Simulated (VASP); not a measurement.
# PbO: an input that fails (relaxed cell and band gap)

PbO, P4/nmm (no. 129), 4 atoms in the cell.

INCAR:
```
SYSTEM = PbO
PREC     = Low            ! precision mode
ENCUT    = 200            ! plane-wave cutoff, eV
EDIFF    = 1E-7           ! SCF threshold, eV
ISMEAR   = 0              ! smearing method
SIGMA    = 0.02           ! smearing width, eV
LREAL    = .FALSE.        ! projectors in reciprocal space
LASPH    = .TRUE.         ! aspherical terms in the spheres
GGA_COMPAT= .FALSE.      
ALGO     = Normal         ! electronic algorithm
NELM     = 80             ! most SCF steps
ISIF     = 3              ! what is computed and relaxed
LWAVE    = .FALSE.        ! write WAVECAR
LCHARG   = .FALSE.        ! write CHGCAR
GGA      = PS             ! functional
IBRION   = 2              ! ionic algorithm
EDIFFG   = -0.005         ! ionic threshold
NSW      = 20             ! ionic steps
KPAR     = 2             
```

KPOINTS:
```
k-points
0
Gamma
  5 5 4
```

POSCAR:
```
PbO
1.0
    3.9900000000      0.0000000000      0.0000000000
    0.0000000000      3.9900000000      0.0000000000
    0.0000000000      0.0000000000      5.0100000000
Pb O
2 2
Direct
    0.5000000000      0.0000000000      0.7600000000
    0.0000000000      0.5000000000      0.2400000000
    0.5000000000      0.5000000000      0.0000000000
    0.0000000000      0.0000000000      0.0000000000
```

Commands:
```
cat potpaw_PBE.64/Pb_d/POTCAR potpaw_PBE.64/O/POTCAR > POTCAR
mpirun -np 2 vasp_std > vasp.out
```

VASP stops with:
```
ERROR FEXCP: supplied Exchange-correletion table is too small, maximal index : 4329 ---->  I REFUSE TO CONTINUE WITH THIS SICK JOB ... BYE!!! <----
```

Cause: cell relaxed at a low cutoff.

The VASP run behind this (4 atoms in its input) lasted 4.4 s of wall time on 2 MPI ranks of AMD EPYC 9R45 (Zen 5). The host was shared with other jobs.
